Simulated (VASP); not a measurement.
ScSi2:

```
CELL_PARAMETERS angstrom
3.66000 0.00000 0.00000
-1.83000 3.16965 0.00000
0.00000 0.00000 3.87000
ATOMIC_POSITIONS crystal
Sc 0.00000 0.00000 0.00000
Si 0.33333 0.66667 0.50000
Si 0.66667 0.33333 0.50000
```

* Program: VASP 6.6.1
* Task: relaxation of cell and atoms
* Functional: PBE
* Potentials or basis: VASP PAW PBE potentials, release 64 (Sc_sv, Si)
* Cutoff: 520 eV
* k mesh: 11 × 11 × 9
* Occupations: gaussian, width 0.1 eV
* Spin: no spin polarisation

At the start: pressure 25.2 GPa; volume 14.97 Å³/atom.

How do energy, volume and symmetry change on relaxing?

Over 9 steps the energy falls by 290.6 meV/atom and the volume is 17.03 Å³/atom (+13.8 %); space group P6/mmm (No. 191, to 0.05 Å).

Step by step:
```csv
step,energy change (eV),largest force (eV/Å),pressure (GPa),volume (Å³)
1,0.0000,0.0000,25.23,44.90
2,-0.4340,0.0000,-11.36,61.57
3,-0.7908,0.0000,-2.49,53.47
4,-0.7910,0.0000,-2.19,53.29
5,-0.8516,0.0000,-0.73,51.96
6,-0.8701,0.0000,0.52,50.92
7,-0.8705,0.0000,0.74,50.75
8,-0.8714,0.0000,-0.36,51.27
9,-0.8717,0.0000,-0.03,51.10
```

Final structure:
```cif
data_structure
_symmetry_space_group_name_H-M 'P 1'
_symmetry_Int_Tables_number 1
_cell_length_a 4.0294
_cell_length_b 4.0294
_cell_length_c 3.6345
_cell_angle_alpha 90.000
_cell_angle_beta 90.000
_cell_angle_gamma 120.000
_cell_volume 51.10
loop_
_atom_site_label
_atom_site_type_symbol
_atom_site_fract_x
_atom_site_fract_y
_atom_site_fract_z
_atom_site_occupancy
Sc1 Sc 0.00000 0.00000 0.00000 1
Si1 Si 0.33333 0.66667 0.50000 1
Si2 Si 0.66667 0.33333 0.50000 1
```

Caveat: the volume moved by +14 % from the deposited cell, more than functionals usually miss.

Cost: the PBE cell relaxation behind this (3 atoms in its input) needed 5.7 min (wall time) on one MPI rank of Intel Xeon Platinum 8175M (Skylake/Cascade Lake). The command was `mpirun -np 1 vasp_std > vasp.out`. The host was shared with other jobs, which can slow a run.
